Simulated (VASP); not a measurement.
# BiPbIO2: what each functional gives, and what it costs

Aim: the band gap of BiPbIO2 at many levels of theory on one cell, with the cost of each. The levels: LDA, PBEsol, r2SCAN, TB-mBJ, BLYP, AM05, HSE06 and HSE03. LASPH is on for some levels and off for others; the table marks which. The start is a computed cell from the Materials Project.

Main program and level: VASP 6.6.1; LDA; plane waves and PAW (Bi_d, Pb_d, I, O), in the first sound run; inputs show where later runs differ.

**1. Set-up**

It takes space group I4mm (No. 107, tetragonal). The conventional cell has a = 4.073 Å, b = 4.073 Å, c = 13.883 Å, α = 90.00°, β = 90.00°, γ = 90.00°. Bi has 4 O at 2.31 Å and 4 I at 3.63 Å nearest. Pb has 4 O at 2.44 Å and 4 I at 3.69 Å nearest. I has 4 Bi at 3.63 Å and 4 Pb at 3.69 Å nearest. O has 2 Bi at 2.31 Å and 2 Pb at 2.44 Å nearest. Farther neighbours and most contacts between anions are not listed.

**2. Bands with LDA**

The mesh alone shows little of the dispersion and can miss band extrema, so KPOINTS_OPT adds a path through the symmetry points after the self-consistent cycle. LDA, the lowest rung, knows the local density alone.

Contents of INCAR:

```
SYSTEM = BiPbIO2
PREC = Accurate
ENCUT = 520
EDIFF = 1E-06
NELM = 100
ISMEAR = 0
SIGMA = 0.02
LREAL = .FALSE.
ALGO = Normal
GGA = CA
NBANDS = 39
LORBIT = 11
LWAVE = .FALSE.
LCHARG = .FALSE.
KPAR = 8
```

Contents of POSCAR:

```
BiPbIO2
1.0
   -2.0367310000      2.0367310000      6.9416400000
    2.0367310000     -2.0367310000      6.9416400000
    2.0367310000      2.0367310000     -6.9416400000
Bi Pb I O
1 1 1 2
Direct
    0.3342220000      0.3342220000      0.0000000000
    0.6595680000      0.6595680000      0.0000000000
    0.9933470000      0.9933470000      0.0000000000
    0.7564310000      0.2564310000      0.5000000000
    0.2564310000      0.7564310000      0.5000000000
```

Contents of KPOINTS:

```
Automatic mesh
0
Gamma
5 5 5
0 0 0
```

Contents of KPOINTS_OPT:

```
Line mode
16
Line-mode
Reciprocal
  0.00000000   0.00000000   0.00000000 GAMMA
 -0.50000000   0.50000000   0.00000000 X

 -0.50000000   0.50000000   0.00000000 X
 -0.50000000   0.50000000  -0.04304405 Y

 -0.50000000   0.50000000  -0.04304405 Y
 -0.27152203   0.27152203  -0.27152203 S

 -0.27152203   0.27152203  -0.27152203 S
  0.00000000   0.00000000   0.00000000 GAMMA

  0.00000000   0.00000000   0.00000000 GAMMA
  0.50000000   0.50000000  -0.50000000 Z

  0.50000000   0.50000000  -0.50000000 Z
  0.27152203   0.72847797  -0.72847797 S1

  0.27152203   0.72847797  -0.72847797 S1
  0.00000000   0.50000000  -0.50000000 N

  0.00000000   0.50000000  -0.50000000 N
 -0.25000000   0.75000000  -0.25000000 P

 -0.25000000   0.75000000  -0.25000000 P
  0.04304405   0.95695595  -0.50000000 Y1

  0.04304405   0.95695595  -0.50000000 Y1
  0.50000000   0.50000000  -0.50000000 Z

 -0.50000000   0.50000000   0.00000000 X
 -0.25000000   0.75000000  -0.25000000 P
```

Potentials, in the order of the species: Bi_d, Pb_d, I and O (PBE family, release 64).

The run is started by

```bash
> mpirun -np 8 vasp_std
```

Output:

```text
[banner, memory and clock lines left out]
running    8 mpi-ranks, on    1 nodes
 distrk:  each k-point on    1 cores,    8 groups
 distr:  one band on    1 cores,    1 groups

 POSCAR found type information on POSCAR BiPbI O
 POSCAR found :  4 types and       5 ions
|                                                                             |
|           W    W    AA    RRRRR   N    N  II  N    N   GGGG   !!!           |
|           W    W   A  A   R    R  NN   N  II  NN   N  G    G  !!!           |
|           W    W  A    A  R    R  N N  N  II  N N  N  G       !!!           |
|           W WW W  AAAAAA  RRRRR   N  N N  II  N  N N  G  GGG   !            |
|           WW  WW  A    A  R   R   N   NN  II  N   NN  G    G                |
|           W    W  A    A  R    R  N    N  II  N    N   GGGG   !!!           |
|                                                                             |
|     For optimal performance we recommend to set                             |
|       NCORE = 2 up to number-of-cores-per-socket                            |
|     NCORE specifies how many cores store one orbital (NPAR=cpu/NCORE).      |
|     This setting can greatly improve the performance of VASP for DFT.       |
|     The default, NCORE=1 might be grossly inefficient on modern             |
|     multi-core architectures or massively parallel machines. Do your        |
|     Unfortunately you need to use the default for GW and RPA                |
|     calculations (for HF NCORE is supported but not extensively tested      |
|     yet).                                                                   |
|                                                                             |

|                                                                             |
|               ----> ADVICE to this user running VASP <----                  |
|                                                                             |
|     You enforced a specific xc type in the INCAR file but a different       |
|     [... a line on the potential file left out ...]
|     I HOPE YOU KNOW WHAT YOU ARE DOING!                                     |
|                                                                             |

 LDA part: xc-table for (Slater(with rela. corr.)+CA(PZ))
 , standard interpolation
 POSCAR, INCAR and KPOINTS ok, starting setup
 FFT: planning ... GRIDC
 FFT: planning ... GRID_SOFT
 FFT: planning ... GRID
 WAVECAR not read
 entering main loop
       N       E                     dE             d eps       ncg     rms          rms(c)
DAV:   1     0.537984765358E+03    0.53798E+03   -0.22041E+04  1404   0.135E+03
DAV:   2     0.433935237953E+02   -0.49459E+03   -0.45573E+03  1419   0.395E+02
DAV:   3    -0.282548865623E+02   -0.71648E+02   -0.68757E+02  1734   0.157E+02
DAV:   4    -0.318923464523E+02   -0.36375E+01   -0.36169E+01  1688   0.372E+01
DAV:   5    -0.320487405408E+02   -0.15639E+00   -0.15637E+00  1970   0.808E+00    0.115E+01
DAV:   6    -0.282095212842E+02    0.38392E+01   -0.10893E+01  2120   0.384E+01    0.593E+00
DAV:   7    -0.279277150370E+02    0.28181E+00   -0.23326E+00  1832   0.943E+00    0.273E+00
DAV:   8    -0.278842890569E+02    0.43426E-01   -0.60525E-01  1637   0.359E+00    0.888E-01
DAV:   9    -0.278704893767E+02    0.13800E-01   -0.16412E-02  2184   0.140E+00    0.302E-01
DAV:  10    -0.278710533618E+02   -0.56399E-03   -0.71163E-03  1922   0.734E-01    0.143E-01
DAV:  11    -0.278708524619E+02    0.20090E-03   -0.83097E-04  2296   0.217E-01    0.368E-02
DAV:  12    -0.278708642061E+02   -0.11744E-04   -0.16701E-04  1812   0.714E-02    0.270E-02
DAV:  13    -0.278708590296E+02    0.51765E-05   -0.25598E-05  2050   0.283E-02    0.615E-03
DAV:  14    -0.278708592173E+02   -0.18763E-06   -0.10109E-06  1133   0.690E-03
   1 F= -.27870859E+02 E0= -.27870859E+02  d E =-.117940E-16
 Start KPOINTS_OPT (optional k-point list driver)
k-point batch [1-18\176]
       N       E                     dE             ncg
DAV:   1     0.420585878597E+04   -0.13878E+05     1418
DAV:   2    -0.447771880877E+04   -0.86836E+04     1434
DAV:   3    -0.570750327136E+04   -0.12298E+04     1699
DAV:   4    -0.577065692970E+04   -0.63154E+02     1649
DAV:   5    -0.577332568108E+04   -0.26688E+01     2084
DAV:   6    -0.577338380778E+04   -0.58127E-01     1833
DAV:   7    -0.577338528888E+04   -0.14811E-02     2076
DAV:   8    -0.577338531774E+04   -0.28853E-04     1785
DAV:   9    -0.577338531835E+04   -0.60916E-06     1109
[...]
k-point batch [163-176\176]
       N       E                     dE             ncg
DAV:   1     0.719856960516E+04   -0.20481E+05     1092
DAV:   2     0.578504143082E+03   -0.66201E+04     1108
DAV:   3    -0.360336770146E+03   -0.93884E+03     1365
DAV:   4    -0.406352054064E+03   -0.46015E+02     1288
DAV:   5    -0.408349589605E+03   -0.19975E+01     1650
DAV:   6    -0.408393329672E+03   -0.43740E-01     1392
DAV:   7    -0.408394289755E+03   -0.96008E-03     1642
DAV:   8    -0.408394314282E+03   -0.24527E-04     1376
DAV:   9    -0.408394314759E+03   -0.47693E-06      842
```

Run time: 5.8 min. Hardware: 8 MPI ranks of AMD EPYC 7R43, shared host; peak memory 3.1 GiB.

The logs omit lines about the potential files and the build; timing stands in the text.

From OUTCAR (step 2):

```text
ion  position               nearest neighbor table
   1  0.334  0.334  0.000-   4 2.31   5 2.31   5 2.31   4 2.31   3 3.63   3 3.63   3 3.63   3 3.63
                             2 3.77   2 3.77   2 3.77   2 3.77
   2  0.660  0.660  0.000-   4 2.44   5 2.44   5 2.44   4 2.44   3 3.69   3 3.69   3 3.69   3 3.69
                             1 3.77   1 3.77   1 3.77   1 3.77
   3  0.993  0.993  0.000-   1 3.63   1 3.63   1 3.63   1 3.63   2 3.69   2 3.69   2 3.69   2 3.69

  LATTYP: Found a body centered tetragonal cell.
 ALAT       =     4.0734620000
 C/A-ratio  =     3.4082262213

 Subroutine GETGRP returns: Found  8 space group operations
 (whereof  8 operations were pure point group operations)

The static configuration has the point symmetry C_4v.

 Found     18 irreducible k-points:

   k-points           NKPTS =     18   k-points in BZ     NKDIM =     18   number of bands    NBANDS=     39

   dimension x,y,z NGX =    56 NGY =   56 NGZ =   56
   dimension x,y,z NGXF=   112 NGYF=  112 NGZF=  112

   ENCUT  =  520.0 eV  38.22 Ry    6.18 a.u.  13.97 13.97 13.97*2*pi/ulx,y,z

   NELECT =      48.0000    total number of electrons

 k-points in reciprocal lattice and weights: Automatic mesh
   0.00000000  0.00000000  0.00000000       0.008
   0.20000000  0.00000000  0.00000000       0.064
   0.40000000  0.00000000  0.00000000       0.064
   0.20000000  0.20000000  0.00000000       0.064
   0.40000000  0.20000000 -0.00000000       0.128
  -0.40000000  0.20000000  0.00000000       0.128
  -0.20000000  0.20000000  0.00000000       0.032
   0.40000000  0.40000000 -0.00000000       0.064
  -0.40000000  0.40000000  0.00000000       0.032
[...]
-0.40000000  0.40000000  0.40000000       0.032
  -0.40000000 -0.40000000  0.40000000       0.016

 average (electrostatic) potential at core
       1-105.7273       2 -91.1748       3 -89.8989       4 -69.3864       5 -69.3864

 E-fermi :   4.4584

 k-point     1 :       0.0000    0.0000    0.0000
  band No.  band energies     occupation
    ...
     20       2.8431      2.00000
     21       2.8431      2.00000
     22       3.8793      2.00000
     23       3.8900      2.00000
     24       3.8900      2.00000
     25       6.0323      0.00000
     26       8.7297      0.00000
     27       9.4235      0.00000
     28       9.4235      0.00000
     29      10.3699      0.00000
    ...

 k-point     2 :       0.2000    0.0000    0.0000
  band No.  band energies     occupation
    ...
     20       2.6088      2.00000
     21       3.0685      2.00000
     22       3.5699      2.00000
     23       4.0402      2.00000
     24       4.1023      2.00000
     25       6.9591      0.00000
     26       8.2385      0.00000
     27       8.8748      0.00000
     28       9.2920      0.00000
     29      10.0968      0.00000
    ...

 k-point     3 :       0.4000    0.0000    0.0000
  band No.  band energies     occupation
    ...
     20       2.0918      2.00000
     21       3.0824      2.00000
     22       3.4476      2.00000
     23       4.1548      2.00000
     24       4.3130      2.00000
     25       7.7657      0.00000
     26       8.2009      0.00000
     27       9.2404      0.00000
     28       9.2641      0.00000
     29       9.9217      0.00000
    ...

  Total       -4.0306876     -4.0306876     -3.3097825      0.0000000      0.0000000     -0.0000000
  in kB      -56.0660941    -56.0660941    -46.0384410      0.0000000      0.0000000     -0.0000000
  external PRESSURE =     -52.7235430 kB  Pullay stress =       0.0000000 kB

  energy-cutoff  :      520.00
  volume of cell :      115.18
      direct lattice vectors                 reciprocal lattice vectors
    -2.036731000  2.036731000  6.941640000     0.000000000  0.245491427  0.072029088
     2.036731000 -2.036731000  6.941640000     0.245491427  0.000000000  0.072029088
     2.036731000  2.036731000 -6.941640000     0.245491427  0.245491427  0.000000000

 POSITION                                       TOTAL-FORCE (eV/Angst)
 -----------------------------------------------------------------------------------
      0.00000      0.00000      4.64010         0.000000      0.000000     -0.529894
      0.00000      0.00000      9.15697        -0.000000     -0.000000      0.571085
      0.00000      0.00000     13.79091         0.000000      0.000000     -0.090007
     -0.00000      2.03673      3.56010         0.000000      0.000000      0.024408
      2.03673     -0.00000      3.56010         0.000000      0.000000      0.024408
 -----------------------------------------------------------------------------------
    total drift:                               -0.000000     -0.000000      0.000803

  FREE ENERGIE OF THE ION-ELECTRON SYSTEM (eV)
  ---------------------------------------------------
  free  energy   TOTEN  =       -27.8708592173 eV

  energy  without entropy=      -27.8708592173  energy(sigma->0) =      -27.87085922

 total charge
# of ion       s       p       d       tot
------------------------------------------
    1        1.609   0.905  10.011  12.526
    2        1.451   0.486   9.862  11.799
    3        1.511   2.762   0.010   4.282
    4        1.564   3.350   0.000   4.914
    5        1.564   3.350   0.000   4.914
--------------------------------------------------
tot          7.699  10.854  19.882  38.435

[... 3 further parts left out ...]
```

Spin-orbit coupling is off here; with elements this heavy it splits and shifts levels by tenths of an eV or more. The PAW data sets were made with PBE, though LDA sets exist; this is a small mismatch. At this level the cell is under a tension of 5.3 GPa, so at these settings it is away from equilibrium.

This step gave:

```
SCF cycles                        : 14
electrons                         : 48
bands                             : 39
irreducible k-points              : 18
symmetry operations               : 8
free energy (TOTEN)               : -27.87 eV
Fermi energy                      : 4.458 eV
pressure                          : -5.272 GPa
metallic                          : no
least gap on mesh and path        : 1.652 eV
least direct gap on mesh and path : 2.013 eV
valence top at k                  : 0.3477, 0.6523, -0.5
conduction bottom at k            : 0, 0, 0
least direct gap at k             : 0.4695, 0.5305, -0.5
```

Electronic bands along the path, in eV, zero at the valence-band top; v1 is the highest filled band, c1 the lowest empty one:

```csv
point,v4,v3,v2,v1,c1,c2,c3,c4
Γ,-1.54,-0.50,-0.49,-0.49,1.65,4.35,5.04,5.04
0.47 of the way,-1.13,-1.09,-0.65,-0.25,2.38,3.91,4.11,4.96
X,-1.68,-1.22,-0.93,-0.65,1.95,3.62,4.10,4.24
0.47 of the way,-1.68,-1.23,-0.95,-0.66,1.98,3.64,4.10,4.24
Y,-1.66,-1.26,-1.01,-0.69,2.08,3.69,4.08,4.25
0.53 of the way,-1.39,-1.14,-0.92,-0.70,3.36,3.87,4.31,4.67
S,-1.63,-0.88,-0.13,-0.02,3.47,4.01,4.91,5.12
0.47 of the way,-1.12,-0.77,-0.37,-0.22,3.06,3.70,4.33,4.90
Γ,-1.54,-0.50,-0.49,-0.49,1.65,4.35,5.04,5.04
0.47 of the way,-1.44,-0.49,-0.43,-0.43,1.73,4.01,4.57,4.57
Z,-1.33,-0.41,-0.35,-0.35,1.73,3.79,4.19,4.19
0.53 of the way,-1.73,-0.73,-0.20,-0.07,2.65,3.91,4.59,5.19
S1,-1.63,-0.88,-0.13,-0.02,3.47,4.01,4.91,5.12
0.47 of the way,-1.48,-0.93,-0.17,-0.02,3.41,4.06,4.88,5.07
N,-1.30,-1.03,-0.19,-0.02,3.38,4.08,4.87,5.04
0.47 of the way,-1.37,-1.17,-0.96,-0.74,3.13,3.50,4.35,4.87
P,-1.96,-1.22,-0.97,-0.65,2.56,2.56,4.12,5.39
0.53 of the way,-1.76,-1.23,-0.96,-0.66,2.12,3.21,4.10,4.69
Y1,-1.66,-1.26,-1.01,-0.69,2.08,3.69,4.08,4.25
0.47 of the way,-1.40,-1.11,-1.05,-0.17,2.94,4.28,4.51,5.10
Z,-1.33,-0.41,-0.35,-0.35,1.73,3.79,4.19,4.19
jump to X,-1.68,-1.22,-0.93,-0.65,1.95,3.62,4.10,4.24
0.53 of the way,-1.79,-1.22,-0.95,-0.65,2.13,3.11,4.11,4.77
P,-1.96,-1.22,-0.97,-0.65,2.56,2.56,4.12,5.39
```

Of the projections kept (Bi, Pb, I, O), the largest for each band there; the rest of the weight can lie on other orbitals:

| point | v4 | v3 | v2 | v1 | c1 | c2 | c3 | c4 |
| --- | --- | --- | --- | --- | --- | --- | --- | --- |
| Γ | O 0.88 | O 0.65 | I 0.90 | I 0.90 | Bi 0.60 | Pb 0.50 | Bi 0.59 | Bi 0.59 |
| X | I 0.62 | O 0.96 | I 0.78 | O 0.98 | Bi 0.44 | Bi 0.49 | O 0.42 | O 0.46 |
| Y | I 0.64 | O 0.95 | I 0.79 | O 0.98 | Bi 0.43 | Bi 0.49 | O 0.42 | O 0.45 |
| S | O 0.56 | O 0.51 | O 0.48 | I 0.99 | O 0.45 | Bi 0.53 | Bi 0.69 | Bi 0.29 |
| Γ | O 0.88 | O 0.65 | I 0.90 | I 0.90 | Bi 0.60 | Pb 0.50 | Bi 0.59 | Bi 0.59 |
| Z | I 0.46 | O 0.51 | I 0.93 | I 0.93 | Bi 0.68 | Pb 0.63 | Bi 0.52 | Bi 0.52 |

Force by atom:

```
atom  x (eV/Å)  y (eV/Å)  z (eV/Å)   size
 Bi1     0.000     0.000    -0.530  0.530
 Pb2     0.000     0.000     0.571  0.571
  I3     0.000     0.000    -0.090  0.090
  O4     0.000     0.000     0.024  0.024
  O5     0.000     0.000     0.024  0.024
```

The gap is 1.65 eV, indirect.

(Continued in part 2 of 4.)

[Lines on the potential files, build, host, timing and source positions are cut from VASP's logs without a mark.]

[Logs are printed without paths, hosts, clocks, repeated set-up lines and the standing remarks that a program may print on its own settings, such as how far it seeks lower states.]

[Hosts, paths, dates, database ids (printed as entryN), source tags and the programs' standing remarks are cut or masked in the printed files.]

[A measured line is paired with the nearest computed mode of its activity, which favours agreement.]

[In band tables of VASP the shares of atoms and orbitals are scaled to a sum of 1 inside the atoms' spheres.]
